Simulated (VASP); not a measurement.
# TiSi2: molecular dynamics

Aim: follow TiSi2 in time and read averages from the run. The start is a computed cell from the Materials Project.

Program: VASP 6.6.1. Level of theory: PBE with D3(BJ); plane waves and PAW (Ti, Si). Results are calculated unless marked as measured.

Most raw output is cut from this account.

### Step 1. The starting structure

It takes space group Cmcm (No. 63, orthorhombic). Conventional cell: a = 3.530 Å, b = 13.519 Å, c = 3.565 Å, α = 90.00°, β = 90.00°, γ = 90.00°. Nearest to Ti lie 10 Si at 2.58 to 2.81 Å. Nearest to Si lie 4 Si at 2.51 Å and 4 Ti at 2.66 to 2.67 Å. Nearest to Si lie 2 Si at 2.38 Å and 6 Ti at 2.58 to 2.81 Å. Farther neighbours are not listed.

As a file:

```cif
data_structure
_symmetry_space_group_name_H-M 'Cmcm'
_symmetry_Int_Tables_number 63
_cell_length_a 3.5302
_cell_length_b 13.5186
_cell_length_c 3.5652
_cell_angle_alpha 90.000
_cell_angle_beta 90.000
_cell_angle_gamma 90.000
_cell_volume 170.14
loop_
_atom_site_label
_atom_site_type_symbol
_atom_site_symmetry_multiplicity
_atom_site_Wyckoff_symbol
_atom_site_fract_x
_atom_site_fract_y
_atom_site_fract_z
_atom_site_occupancy
Ti1 Ti 4 c 0.00000 0.89688 0.25000 1
Si1 Si 4 c 0.50000 0.74969 0.25000 1
Si2 Si 4 c 0.00000 0.55825 0.25000 1
```

### Step 2. Relax the host

The later steps need the crystal at this functional's own lattice; a raised cutoff keeps the stress reliable while the cell changes.

INCAR reads:

```
SYSTEM = TiSi2
PREC = Accurate
ENCUT = 350
EDIFF = 1E-06
NELM = 120
ISMEAR = 0
SIGMA = 0.1
LREAL = .FALSE.
ALGO = Normal
GGA = PE
IVDW = 12
NBANDS = 18
LASPH = .TRUE.
LORBIT = 11
LWAVE = .FALSE.
LCHARG = .FALSE.
KPAR = 4
IBRION = 2
NSW = 40
ISIF = 3
EDIFFG = -0.02
POTIM = 0.4
```

POSCAR reads:

```
TiSi2
1.0
    1.7651050250     -6.7592815350      0.0000000000
    1.7651050250      6.7592815350      0.0000000000
    0.0000000000      0.0000000000      3.5651739700
Ti Si
2 4
Direct
    0.1031180800      0.8968819200      0.2500000000
    0.8968819200      0.1031180800      0.7500000000
    0.7503148200      0.2496851800      0.2500000000
    0.2496851800      0.7503148200      0.7500000000
    0.4417485500      0.5582514500      0.2500000000
    0.5582514500      0.4417485500      0.7500000000
```

KPOINTS reads:

```
Automatic mesh
0
Gamma
6 6 5
0 0 0
```

PAW data sets: Ti and Si (PBE family, release 64).

Command:

```
mpirun -np 4 vasp_std
```

Elapsed: 34 s, on 4 MPI ranks of Intel Xeon 6975P-C (Granite Rapids), shared host; peak memory 0.99 GiB; 2.2 min of CPU time.

The k-mesh is coarse for a metal. Dispersion corrections of this kind ignore metallic screening and tend to overbind metals. The data set Ti keeps the semicore shell frozen, which is cheaper and a little less accurate. The run keeps the 8 symmetry operations of its start, so it cannot find a distortion of lower symmetry.

Step by step:

```
step  energy less that of the first step (eV)  largest force (eV/Å)  pressure (GPa)  volume (Å³)
   1                                   0.0000                0.1765           -4.56        85.07
   2                                  -0.0352                0.2641            2.41        81.16
   3                                  -0.0424                0.2413            0.24        82.27
   4                                  -0.0498                0.1389            0.17        82.13
   5                                  -0.0526                0.0529            0.11        81.95
   6                                  -0.0527                0.0558            0.11        81.97
   7                                  -0.0536                0.0086           -0.09        82.05
   8                                  -0.0536                0.0137           -0.13        82.07
```

```
conventional cell, symmetrised  before   after  change
                         a (Å)   3.530   3.500  -0.8 %
                         b (Å)  13.519  13.230  -2.1 %
                         c (Å)   3.565   3.545  -0.6 %
              volume (Å³/atom)   14.18   13.68  -3.5 %
```

The atoms that moved most (Å, as changes of fractional coordinates times the final cell):

```
atom     dx      dy     dz  length
 Si6  0.000  -0.027  0.000   0.027
 Si5  0.000   0.027  0.000   0.027
 Ti1  0.000   0.015  0.000   0.015
 Ti2  0.000  -0.015  0.000   0.015
```

The relaxed structure:

```
Ti Si
1.0
     1.75016   -6.61483    0.00000
     1.75016    6.61483    0.00000
     0.00000    0.00000    3.54456
Ti Si
2 4
Cartesian
  1.7502 5.2653 0.8861
  1.7502 -5.2653 2.6584
  1.7502 -3.3148 0.8861
  1.7502 3.3148 2.6584
  1.7502 0.7981 0.8861
  1.7502 -0.7981 2.6584
```

This step gave:

```yaml
electronic_cycles: 52
electrons: 24
free_energy_toten: -43.80 eV
energy_at_zero_smearing: -43.80 eV
fermi_energy: 8.780 eV
metallic: yes
```

The run ended after 8 ionic steps, 0.054 eV below its first step, once forces and stress met EDIFFG = -0.02.

### Step 3. Molecular dynamics

System of this step: TiSi2. Symmetry: Cmcm, No. 63, orthorhombic system. The conventional cell has a = 3.500 Å, b = 13.230 Å, c = 3.545 Å, α = 90.00°, β = 90.00°, γ = 90.00°. Nearest to Ti lie 10 Si at 2.55 to 2.77 Å. Nearest to Si lie 4 Si at 2.49 Å and 4 Ti at 2.63 to 2.64 Å. Nearest to Si lie 2 Si at 2.39 Å and 6 Ti at 2.55 to 2.77 Å. Farther neighbours are not listed.

Few k-points, a looser threshold and, at fixed cell, a modest cutoff make many steps affordable, at some cost in the accuracy of forces and more in that of pressure. The electronic smearing is set to the highest ionic temperature of the stage, and to no less than 300 K.

INCAR reads:

```
SYSTEM = TiSi2
PREC = Normal
ENCUT = 220
EDIFF = 1E-04
NELM = 120
ISMEAR = -1
SIGMA = 0.0259
LREAL = Auto
ALGO = VeryFast
GGA = PE
IVDW = 12
NBANDS = 100
LASPH = .TRUE.
LWAVE = .FALSE.
LCHARG = .FALSE.
KPAR = 4
IBRION = 0
NSW = 150
POTIM = 2
TEBEG = 100
TEEND = 100
ISYM = 0
ISIF = 2
NELMIN = 4
MAXMIX = 40
NBLOCK = 1
RANDOM_SEED = 609032 0 0
NWRITE = 1
MDALGO = 5
CSVR_PERIOD = 20
```

POSCAR reads:

```
TiSi2
1.0
    1.7501643564      6.6148273224      3.5445589936
    1.7501643564     -6.6148273224      3.5445589936
   10.5009861384      0.0000000000      0.0000000000
Ti Si
12 24
Direct
    0.5229914354      0.7270085646      0.1250000000
    0.5229914354      0.7270085646      0.4583333333
    0.0229914354      0.2270085646      0.2916666667
    0.5229914354      0.7270085646      0.7916666667
    0.0229914354      0.2270085646      0.6250000000
    0.0229914354      0.2270085646      0.9583333333
    0.9770085646      0.7729914354      0.0416666667
    0.9770085646      0.7729914354      0.3750000000
    0.4770085646      0.2729914354      0.2083333333
    0.9770085646      0.7729914354      0.7083333333
    0.4770085646      0.2729914354      0.5416666667
    0.4770085646      0.2729914354      0.8750000000
    0.8744450571      0.3755549429      0.1250000000
    0.8744450571      0.3755549429      0.4583333333
    0.3744450571      0.8755549429      0.2916666667
    0.8744450571      0.3755549429      0.7916666667
    0.3744450571      0.8755549429      0.6250000000
    0.3744450571      0.8755549429      0.9583333333
    0.6255549429      0.1244450571      0.0416666667
    0.6255549429      0.1244450571      0.3750000000
    0.1255549429      0.6244450571      0.2083333333
    0.6255549429      0.1244450571      0.7083333333
    0.1255549429      0.6244450571      0.5416666667
    0.1255549429      0.6244450571      0.8750000000
    0.1853286620      0.0646713380      0.1250000000
    0.1853286620      0.0646713380      0.4583333333
    0.6853286620      0.5646713380      0.2916666667
    0.1853286620      0.0646713380      0.7916666667
    0.6853286620      0.5646713380      0.6250000000
    0.6853286620      0.5646713380      0.9583333333
    0.3146713380      0.4353286620      0.0416666667
    0.3146713380      0.4353286620      0.3750000000
    0.8146713380      0.9353286620      0.2083333333
    0.3146713380      0.4353286620      0.7083333333
    0.8146713380      0.9353286620      0.5416666667
    0.8146713380      0.9353286620      0.8750000000
```

KPOINTS reads:

```
Automatic mesh
0
Gamma
2 2 2
0 0 0
```

Command:

```
mpirun -np 4 vasp_std
```

The job ended after 12 min (4 MPI ranks; peak memory 1.7 GiB).

Rows from the run:

```
time (fs)  T (K)  potential (meV/atom)
      2.0     94                   0.0
     22.0     39                  10.1
     42.0     66                  13.5
     62.0     76                  13.6
     82.0    103                  10.9
    102.0     89                  12.1
    122.0     93                  10.9
    142.0     91                  11.5
    160.0     96                  12.3
    180.0    115                  11.0
    200.0    100                  13.9
    220.0    108                  13.6
    240.0    114                  12.0
    260.0    106                  14.3
    280.0    108                  13.2
    300.0     93                  11.7
```

Mean square displacement at the end: Ti 0.0022 Å², Si 0.0029 Å².

Positions (Å) and forces (eV/Å) at 300.0 fs:

```xyz
36
Lattice="1.750 6.615 3.545 1.750 -6.615 3.545 10.501 0.000 0.000" Properties=species:S:1:pos:R:3:forces:R:3 pbc="T T T"
Ti    3.482   -1.346    4.433    0.037    0.011   -0.127
Ti    6.995   -1.354    4.473    0.168   -0.100   -0.462
Ti    3.514   -1.296    0.879   -0.242   -0.679    0.321
Ti   10.488   -1.365    4.412   -0.231    0.032   -0.026
Ti    6.974   -1.354    0.876    0.049   -0.108    0.152
Ti   10.484   -1.366    0.952    0.019    0.310   -0.898
Ti    3.538    1.325    6.212   -0.207    0.273    0.197
Ti    7.005    1.328    6.178   -0.287    0.369    0.383
Ti    3.577    1.366    2.686   -0.779    0.091   -0.230
Ti   10.489    1.329    6.170    0.089    0.204    0.072
Ti    6.978    1.345    2.663   -0.003    0.050   -0.146
Ti   10.547    1.366    2.638   -0.771   -0.233    0.401
Si    3.511    3.338    4.444    0.146   -0.190   -0.293
Si    6.998    3.264    4.398    0.142    0.379    0.454
Si    5.223   -3.288    4.422    0.244   -0.278    0.221
Si   10.481    3.330    4.422    0.022   -0.315    0.120
Si    8.727   -3.337    4.396    0.375    0.156    0.065
Si   12.288   -3.310    4.382   -0.328   -0.022    0.543
Si    1.732    3.290    2.679    0.286    0.250   -0.086
Si    5.306    3.339    2.657   -0.615   -0.130    0.025
Si    3.502   -3.254    2.645    0.234   -0.266   -0.101
Si    8.740    3.312    2.646    0.223   -0.060   -0.139
Si    6.990   -3.352    2.678   -0.134    0.394   -0.311
Si   10.535   -3.337    2.645   -0.398    0.084    0.101
Si    1.787    0.787    0.895   -0.038    0.083   -0.164
Si    5.235    0.794    0.851    0.261    0.183    0.555
Si    5.269    0.795    4.455   -0.061    0.018   -0.018
Si    8.701    0.888    0.901    0.536   -0.421   -0.275
Si    8.701    0.773    4.439    0.679   -0.085   -0.506
Si   12.318    0.818    4.454   -0.498    0.087   -0.393
Si    1.711   -0.771    2.671    0.591   -0.085    0.064
Si    5.267   -0.778    2.691   -0.164   -0.150   -0.367
Si    5.213   -0.854    6.191    0.170    0.179    0.531
Si    8.690   -0.812    2.608    0.332    0.168    0.729
Si    8.771   -0.812    6.237   -0.181   -0.140   -0.755
Si   12.213   -0.783    6.201    0.336   -0.057    0.370
```

This step gave:

| Quantity | Value |
| --- | --- |
| electronic cycles | 618 |
| electrons | 144 |
| mean temperature over the second half | 102 K |
| mean potential energy over the second half | -7.265 eV/atom |

Second half of the stage. Pair distribution g(r) against r; read off at these points:

```
r (Å)  Si-Si  Si-Ti  Ti-Ti
 0.04      0      0      0
 0.21      0      0      0
 0.39      0      0      0
 0.56      0      0      0
 0.64      0      0      0
 0.81      0      0      0
 0.99      0      0      0
 1.16      0      0      0
 1.33      0      0      0
 1.50      0      0      0
 1.67      0      0      0
 1.84      0      0      0
 1.93      0      0      0
 2.10      0      0      0
 2.27  0.024      0      0
 2.44   4.03  0.182      0
 2.61  0.067   10.3      0
 2.79      0   2.71      0
 2.96  0.951      0      0
 3.04   4.67      0      0
 3.21  0.065      0   5.51
 3.39  0.244      0  0.087
 3.56   3.10      0   5.92
 3.73      0      0      0
 3.90      0      0      0
 4.07   0.58      0      0
 4.16  0.906      0      0
 4.33  0.363   2.18      0
 4.50  0.027   3.79      0
 4.67   4.54   0.54   5.67
 4.84   1.62      0   1.04
 5.01   1.75      0   3.91
 5.19      0  0.322      0
 5.36  0.953  0.601      0
 5.44   1.68  0.065      0
 5.61   2.09   5.11      0
 5.79  0.807   1.32      0
 5.96  0.293  0.084   1.31
```

Beyond half the shortest lattice vector, 3.9 Å, g(r) counts periodic images.

From every step, with the plain mean of all displacements taken off; figures from the saved frames alone differ a little. Mean square displacement against time:

```
time (fs)  Ti (Å²)  Si (Å²)
       10   4.0e-4   7.0e-4
       20   0.0014   0.0021
       30   0.0026   0.0033
       40   0.0034    0.004
       50   0.0033   0.0044
       60   0.0027   0.0041
       70   0.0021   0.0033
       80   0.0022   0.0026
       90   0.0024   0.0023
      100   0.0023   0.0023
      110   0.0019   0.0026
      120   0.0017    0.003
      130   0.0019   0.0031
      140   0.0024   0.0033
      150   0.0025   0.0035
      160   0.0023   0.0035
      170    0.002   0.0033
      180   0.0017   0.0032
      190   0.0015   0.0036
      200   0.0018   0.0039
      210   0.0023   0.0036
      220   0.0027   0.0034
      230   0.0024   0.0036
      240   0.0017    0.004
      250   0.0014   0.0043
      260    0.002   0.0043
      270   0.0027   0.0036
      280    0.003   0.0027
      290   0.0027   0.0025
```

### Step 4. What came out

- stage 1 (csvr, 100 to 100 K): mean temperature over the second half 102 K

**Reading.** Over the second half of the last stage the temperature averages 102 K, against a target of 100 K at its end. The stage lasts 298 fs, and over its second half the mean square displacements average 0.0022 Å² for Ti and 0.0035 Å² for Si. In the last stage all atoms vibrate about fixed places. The run is short and the cell small, so averages carry sampling noise and a crystal can overheat past its melting point. Pair distances beyond half the cell's width count periodic images.

[Lines on the potential files, build, host, timing and source positions are cut from VASP's logs without a mark.]

[Logs are printed without paths, hosts, clocks, repeated set-up lines and the standing remarks that a program may print on its own settings, such as how far it seeks lower states.]

[Hosts, paths, dates, database ids (printed as entryN), source tags and the programs' standing remarks are cut or masked in the printed files.]

[Runs that stopped without an error message from VASP are left out.]
